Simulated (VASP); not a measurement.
# BiAs: structure and properties in VASP, part 3 of 6

What structure does BiAs take at this level, and what are its properties? The cell is invented: it takes the structure of a Materials Project entry for AsP (space group 160 there), with some of its atoms replaced by other elements, volume scaled by an estimate. It may not be a known or stable phase. Left out of this account: 1 further run (vcrelax: a spoilt try).

VASP 6.6.1, plane waves and PAW; the level of theory is named at each step.

So far, gap on the k-mesh (eV): step 2 (rough relaxation of the start cell) 0.516.

### 5. Bands along the symmetry lines (RPBE + D3(BJ))

Level of this step: RPBE with D3(BJ); plane waves and PAW (Bi_d, As); invented cell (VASP).

Levels along the symmetry lines show where the bands peak and cross; KPOINTS_OPT computes them in the converged potential.

File INCAR:

```
SYSTEM = BiAs
PREC = Accurate
ENCUT = 400
EDIFF = 1E-06
NELM = 100
ISMEAR = -1
SIGMA = 0.05
LREAL = .FALSE.
ALGO = Normal
GGA = RP
IVDW = 12
NBANDS = 22
LORBIT = 11
LWAVE = .FALSE.
LCHARG = .FALSE.
```

File POSCAR:

```
BiAs
1.0
    0.0000000000      2.7854282400      2.7854282400
    2.7854282400      0.0000000000      2.7854282400
    2.7854282400      2.7854282400      0.0000000000
Bi As
1 1
Direct
    0.0000000000      0.0000000000      0.0000000000
    0.5000000000      0.5000000000      0.5000000000
```

File KPOINTS:

```
Automatic mesh
0
Gamma
8 8 8
0 0 0
```

File KPOINTS_OPT:

```
Line mode
16
Line-mode
Reciprocal
  0.00000000   0.00000000   0.00000000 GAMMA
  0.50000000   0.00000000   0.50000000 X

  0.50000000   0.00000000   0.50000000 X
  0.50000000   0.25000000   0.75000000 W

  0.50000000   0.25000000   0.75000000 W
  0.37500000   0.37500000   0.75000000 K

  0.37500000   0.37500000   0.75000000 K
  0.00000000   0.00000000   0.00000000 GAMMA

  0.00000000   0.00000000   0.00000000 GAMMA
  0.50000000   0.50000000   0.50000000 L

  0.50000000   0.50000000   0.50000000 L
  0.62500000   0.25000000   0.62500000 U

  0.62500000   0.25000000   0.62500000 U
  0.50000000   0.25000000   0.75000000 W

  0.50000000   0.25000000   0.75000000 W
  0.50000000   0.50000000   0.50000000 L

  0.50000000   0.50000000   0.50000000 L
  0.37500000   0.37500000   0.75000000 K

  0.62500000   0.25000000   0.62500000 U
  0.50000000   0.00000000   0.50000000 X
```

Potentials, in the order of the species: Bi_d and As (PBE family, release 64).

Launch:

```
$ mpirun -np 1 vasp_std
```

What it wrote:

```text
[... set-up lines as in an earlier step ...]
 entering main loop
       N       E                     dE             d eps       ncg     rms          rms(c)
DAV:   1     0.157421686398E+03    0.15742E+03   -0.81363E+03  1314   0.846E+02
DAV:   2     0.494327541848E+01   -0.15248E+03   -0.14607E+03  1332   0.283E+02
DAV:   3    -0.677359872725E+01   -0.11717E+02   -0.11637E+02  1604   0.745E+01
DAV:   4    -0.702403617092E+01   -0.25044E+00   -0.25031E+00  1530   0.110E+01
DAV:   5    -0.703160012583E+01   -0.75640E-02   -0.75636E-02  1736   0.189E+00    0.292E+00
DAV:   6    -0.688798551521E+01    0.14361E+00   -0.24820E-01  1926   0.299E+00    0.176E+00
DAV:   7    -0.688066487871E+01    0.73206E-02   -0.77182E-02  1642   0.113E+00    0.681E-01
DAV:   8    -0.688150150997E+01   -0.83663E-03   -0.70888E-03  1696   0.645E-01    0.136E-01
DAV:   9    -0.688158942820E+01   -0.87918E-04   -0.50294E-04  1716   0.171E-01    0.636E-02
DAV:  10    -0.688157925950E+01    0.10169E-04   -0.91585E-05  1706   0.603E-02    0.253E-02
DAV:  11    -0.688157897642E+01    0.28308E-06   -0.95901E-06  1640   0.179E-02
   1 F= -.12598478E+02 E0= -.12596022E+02  d E =-.491227E-02
 Start KPOINTS_OPT (optional k-point list driver)
k-point batch [1-29\160]
       N       E                     dE             ncg
DAV:   1     0.166082371797E+04   -0.12801E+05     1318
DAV:   2    -0.295879754363E+04   -0.46196E+04     1372
DAV:   3    -0.331640502615E+04   -0.35761E+03     1580
DAV:   4    -0.332410144305E+04   -0.76964E+01     1560
DAV:   5    -0.332437067005E+04   -0.26923E+00     1804
DAV:   6    -0.332437764887E+04   -0.69788E-02     1680
DAV:   7    -0.332437777327E+04   -0.12441E-03     1840
DAV:   8    -0.332437777430E+04   -0.10328E-05     1332
DAV:   9    -0.332437777440E+04   -0.97363E-07     1100
[...]
k-point batch [146-160\160]
       N       E                     dE             ncg
DAV:   1     0.918759368160E+04   -0.91785E+04      674
DAV:   2     0.693259121436E+04   -0.22550E+04      722
DAV:   3     0.676246327748E+04   -0.17013E+03      900
DAV:   4     0.675897744987E+04   -0.34858E+01      768
DAV:   5     0.675885807272E+04   -0.11938E+00      866
DAV:   6     0.675885288175E+04   -0.51910E-02      894
DAV:   7     0.675885281914E+04   -0.62618E-04      918
DAV:   8     0.675885281868E+04   -0.45917E-06      676
```

Elapsed: 74 s, on 1 MPI rank of Intel Xeon 6975P-C (Granite Rapids), shared host; peak memory 0.18 GiB.

OUTCAR, selected parts (step 5):

```text
   k-points           NKPTS =     29   k-points in BZ     NKDIM =     29   number of bands    NBANDS=     22

   NELECT =      20.0000    total number of electrons

 E-fermi :   9.5872

 k-point     1 :       0.0000    0.0000    0.0000
  band No.  band energies     occupation
    ...
      6      -6.3214      2.00000
      7       4.3292      2.00000
      8       7.2540      2.00000
      9       7.2540      2.00000
     10       7.2540      2.00000
     11      13.8810      0.00000
     12      13.8810      0.00000
     13      13.8810      0.00000
     14      14.9581      0.00000
     15      14.9581      0.00000
    ...

 Edisp (eV)   -5.71690

  Total      -0.02238    -0.02238    -0.02238    -0.00000     0.00000    -0.00000
  in kB      -0.82973    -0.82973    -0.82973    -0.00000     0.00000    -0.00000
  external pressure =       -0.83 kB  Pullay stress =        0.00 kB

 POSITION                                       TOTAL-FORCE (eV/Angst)
 -----------------------------------------------------------------------------------
      0.00000      0.00000      0.00000         0.000000     -0.000000     -0.000000
      2.78543      2.78543      2.78543        -0.000000      0.000000      0.000000
 -----------------------------------------------------------------------------------
    total drift:                               -0.000000      0.000000      0.000000

  FREE ENERGIE OF THE ION-ELECTRON SYSTEM (eV)
  ---------------------------------------------------
  free  energy   TOTEN  =       -12.5984778204 eV

  energy  without entropy=      -12.5935655484  energy(sigma->0) =      -12.59602168

[... 8 parts as in an earlier step ...]

[... 8 further parts left out ...]
```

Spin-orbit coupling is off here; with elements this heavy it splits and shifts levels by tenths of an eV or more.

Numbers from this step:

```
SCF cycles   : 11
bands        : 22
Fermi energy : 9.587 eV
pressure     : -0.08297 GPa
```

The electronic bands at the labelled points (eV, zero at the Fermi level; # counts the bands kept):

```tsv
point	#1	#2	#3	#4	#5	#6	#7	#8
Γ	-5.26	-2.33	-2.33	-2.33	4.29	4.29	4.29	5.37
0.53 of the way	-8.03	-3.92	-3.92	-3.26	2.71	3.72	5.19	5.19
X	-9.01	-7.62	-4.86	-4.86	1.83	6.82	6.82	8.81
0.47 of the way	-9.90	-7.36	-5.38	-3.36	2.73	4.44	7.17	7.85
W	-11.18	-6.51	-6.51	-0.28	0.75	5.18	5.18	8.35
0.47 of the way	-10.98	-6.88	-5.62	-1.68	2.15	4.25	6.41	7.04
K	-10.91	-7.03	-4.10	-3.55	3.62	4.21	5.25	7.20
0.47 of the way	-9.23	-4.59	-1.11	-0.35	0.23	0.90	4.35	6.51
Γ	-5.26	-2.33	-2.33	-2.33	4.29	4.29	4.29	5.37
0.53 of the way	-8.77	-2.03	-2.03	-0.78	1.55	1.55	1.66	5.88
L	-12.31	-1.27	-1.27	-0.35	-0.35	-0.29	0.29	9.59
0.53 of the way	-11.89	-5.00	-3.01	-2.37	2.02	2.35	4.79	6.65
U	-10.91	-7.03	-4.10	-3.55	3.62	4.21	5.25	7.20
0.53 of the way	-10.98	-6.88	-5.62	-1.68	2.15	4.25	6.41	7.04
W	-11.18	-6.51	-6.51	-0.28	0.75	5.18	5.18	8.35
0.47 of the way	-11.77	-4.92	-4.83	-0.52	0.18	4.24	5.07	6.81
L	-12.31	-1.27	-1.27	-0.35	-0.35	-0.29	0.29	9.59
0.53 of the way	-11.89	-5.00	-3.01	-2.37	2.02	2.35	4.79	6.65
K	-10.91	-7.03	-4.10	-3.55	3.62	4.21	5.25	7.20
jump to U	-10.91	-7.03	-4.10	-3.55	3.62	4.21	5.25	7.20
0.53 of the way	-9.56	-7.49	-4.69	-4.47	2.31	6.02	6.28	8.37
X	-9.01	-7.62	-4.86	-4.86	1.83	6.82	6.82	8.81
```

Of the projections kept (Bi, As), the largest for each band there; the rest of the weight can lie on other orbitals:

```tsv
point	#1	#2	#3	#4	#5	#6	#7	#8
Γ	As 0.52	As 0.61	As 0.61	As 0.61	Bi 0.74	Bi 0.74	Bi 0.74	Bi 0.59
X	Bi 0.50	Bi 0.57	Bi 0.51	Bi 0.51	Bi 0.65	Bi 0.55	Bi 0.55	As 0.74
W	As 0.90	Bi 0.55	Bi 0.55	As 0.76	Bi 0.81	As 0.75	As 0.75	Bi 0.61
K	As 0.58	Bi 0.56	Bi 0.50	Bi 0.53	As 0.72	Bi 0.57	Bi 0.71	As 0.83
Γ	As 0.52	As 0.61	As 0.61	As 0.61	Bi 0.74	Bi 0.74	Bi 0.74	Bi 0.59
L	As 0.85	As 0.86	As 0.86	Bi 0.91	Bi 0.91	Bi 0.53	Bi 0.51	As 0.75
```

There is no gap at this level.

### 6. Density of states (RPBE + D3(BJ))

A density of states needs more k-points than a total energy; ISMEAR = -5 takes tetrahedra, and LORBIT projects the states on the PAW spheres. The mesh is finer than in the run before.

Changes to INCAR since step 5:

```diff
@@ -5,3 +5,3 @@
 NELM = 100
-ISMEAR = -1
+ISMEAR = -5
 SIGMA = 0.05
@@ -15 +15,2 @@
 LCHARG = .FALSE.
+NEDOS = 2001
```

POSCAR is that of step 5.

File KPOINTS:

```
Automatic mesh
0
Gamma
12 12 12
0 0 0
```

Launch:

```
$ mpirun -np 1 vasp_std
```

What it wrote:

```text
[... set-up lines as in an earlier step ...]
 entering main loop
       N       E                     dE             d eps       ncg     rms          rms(c)
DAV:   1     0.158076404530E+03    0.15808E+03   -0.81749E+03  3248   0.845E+02
DAV:   2     0.518685225071E+01   -0.15289E+03   -0.14648E+03  3406   0.284E+02
DAV:   3    -0.675811660810E+01   -0.11945E+02   -0.11874E+02  3910   0.748E+01
DAV:   4    -0.702250295926E+01   -0.26439E+00   -0.26427E+00  3808   0.114E+01
DAV:   5    -0.703111372669E+01   -0.86108E-02   -0.86119E-02  4344   0.200E+00    0.293E+00
DAV:   6    -0.688423064434E+01    0.14688E+00   -0.25609E-01  4920   0.301E+00    0.176E+00
DAV:   7    -0.687789780240E+01    0.63328E-02   -0.83241E-02  4006   0.114E+00    0.672E-01
DAV:   8    -0.687856090658E+01   -0.66310E-03   -0.77581E-03  4226   0.677E-01    0.147E-01
DAV:   9    -0.687875351756E+01   -0.19261E-03   -0.57384E-04  4194   0.177E-01    0.658E-02
DAV:  10    -0.687875590873E+01   -0.23912E-05   -0.10999E-04  4228   0.680E-02    0.250E-02
DAV:  11    -0.687873988835E+01    0.16020E-04   -0.11191E-05  4058   0.200E-02    0.165E-02
DAV:  12    -0.687872955816E+01    0.10330E-04   -0.74614E-06  3524   0.166E-02    0.352E-03
DAV:  13    -0.687873017528E+01   -0.61713E-06   -0.28449E-07  2470   0.335E-03
   1 F= -.12595629E+02 E0= -.12595629E+02  d E =0.000000E+00
 -----------------------------------------------------------------------------
|                                                                             |
|           W    W    AA    RRRRR   N    N  II  N    N   GGGG   !!!           |
|           W    W   A  A   R    R  NN   N  II  NN   N  G    G  !!!           |
|           W    W  A    A  R    R  N N  N  II  N N  N  G       !!!           |
|           W WW W  AAAAAA  RRRRR   N  N N  II  N  N N  G  GGG   !            |
|           WW  WW  A    A  R   R   N   NN  II  N   NN  G    G                |
|           W    W  A    A  R    R  N    N  II  N    N   GGGG   !!!           |
|                                                                             |
|     Tetrahedron method does not include variations of the Fermi             |
|     occupations, so forces and stress will be inaccurate. We suggest        |
|     using a different smearing scheme ISMEAR = 1 or 2 for metals in         |
|     relaxations.                                                            |
|                                                                             |
 -----------------------------------------------------------------------------
```

Wall time 45 s (1 MPI rank); peak memory 0.19 GiB.

OUTCAR, selected parts (step 6):

```text
   k-points           NKPTS =     72   k-points in BZ     NKDIM =     72   number of bands    NBANDS=     22

   NELECT =      20.0000    total number of electrons

 E-fermi :   9.4986

 k-point     1 :       0.0000    0.0000    0.0000
  band No.  band energies     occupation
    ...
      6      -6.3168      2.00000
      7       4.3373      2.00000
      8       7.2605      2.00000
      9       7.2605      2.00000
     10       7.2605      2.00000
     11      13.8838      0.00000
     12      13.8838      0.00000
     13      13.8838      0.00000
     14      14.9605      0.00000
     15      14.9605      0.00000
    ...

 Edisp (eV)   -5.71690

  Total       0.07287     0.07287     0.07287     0.00000     0.00000     0.00000
  in kB       2.70119     2.70119     2.70119     0.00000     0.00000     0.00000
  external pressure =        2.70 kB  Pullay stress =        0.00 kB

 POSITION                                       TOTAL-FORCE (eV/Angst)
 -----------------------------------------------------------------------------------
      0.00000      0.00000      0.00000        -0.000000     -0.000000      0.000000
      2.78543      2.78543      2.78543         0.000000      0.000000     -0.000000
 -----------------------------------------------------------------------------------
    total drift:                               -0.000000      0.000000      0.000000

  FREE ENERGIE OF THE ION-ELECTRON SYSTEM (eV)
  ---------------------------------------------------
  free  energy   TOTEN  =       -12.5956290193 eV

  energy  without entropy=      -12.5956290193  energy(sigma->0) =      -12.59562902

[... 6 parts as in an earlier step ...]

[... 10 further parts left out ...]
```

With tetrahedra the forces and stress of a metal are not exact derivatives of the energy.

Numbers from this step:

- SCF cycles: 13
- irreducible k-points: 72
- Fermi energy: 9.499 eV
- pressure: 0.2701 GPa
- DOS at the Fermi level: 0.04820 states/eV/cell

The density of states has structure finer than the step of the table below, so its rows give means over 1 eV, whole bins alone (the curve runs from -12.0 to 7.99 eV). Peaks (eV: height): total -4.7: 1.18, 2.9: 1.58, 3.9: 1.90, 6.8: 1.40; Bi p -4.7: 0.277, 0.9: 0.392, 3.9: 0.346, 6.8: 0.271; As p -2.2: 0.314, -0.8: 0.317, 3.9: 0.365, 5.9: 0.241; Bi s -11.8: 0.518, -11.0: 0.198, -0.8: 0.0942; As s -11.8: 0.203, -11.0: 0.380, 1.0: 0.0619.

States under -12.0 eV and over 8.0 eV are left out. The density of states by energy, zero at the Fermi level; means over each step; values in states/eV/cell:

```tsv
energy (eV)	total	Bi p	As p	Bi s	As s	Bi d
-11	0.708	0.0324	0.0132	0.160	0.272	0.00803
-10	0.545	0.0224	0.0147	0.168	0.182	0.00536
-9	0.376	0.0146	0.0111	0.125	0.127	0.00354
-8	0.165	0.00768	0.00669	0.0553	0.0563	8.1e-4
-7	0.313	0.0587	0.0466	0.0281	0.0289	0.00144
-6	0.567	0.125	0.105	0.0165	0.0174	0.00561
-5	0.900	0.207	0.192	0.0124	0.0128	0.0112
-4	1.10	0.247	0.254	0.0190	0.0191	0.0174
-3	1.07	0.226	0.270	0.0276	0.0237	0.0222
-2	1.03	0.181	0.287	0.0378	0.0253	0.0293
-1	0.970	0.144	0.263	0.0716	0.0291	0.0315
0	0.307	0.0782	0.0574	0.0169	0.0126	0.00710
1	0.988	0.343	0.122	0.0188	0.0535	0.0200
2	0.932	0.236	0.151	0.0289	0.0413	0.0306
3	1.16	0.200	0.187	0.0296	0.0255	0.0570
4	1.31	0.244	0.259	0.0243	0.0155	0.0535
5	1.12	0.218	0.204	0.0167	0.0124	0.0514
6	1.25	0.249	0.209	0.0127	0.0142	0.0727
7	1.19	0.213	0.167	0.00765	0.00826	0.0864
```

The finer mesh and the other smearing move the Fermi level by -0.09 eV from the 8×8×8 run, one measure of the sampling error in the zero of the bands above. Of the states within 0.3 eV of the Fermi level, the largest shares in the PAW spheres are Bi p 27 %, As p 17 % and Bi s 5 %. The rest lies in smaller channels or between the spheres.

(Continued in part 4 of 6.)

[Lines on the potential files, build, host, timing and source positions are cut from VASP's logs without a mark.]

[Logs are printed without paths, hosts, clocks, repeated set-up lines and the standing remarks that a program may print on its own settings, such as how far it seeks lower states.]

[Hosts, paths, dates, database ids (printed as entryN), source tags and the programs' standing remarks are cut or masked in the printed files.]

[A measured line is paired with the nearest computed mode of its activity, which favours agreement.]

[In band tables of VASP the shares of atoms and orbitals are scaled to a sum of 1 inside the atoms' spheres.]
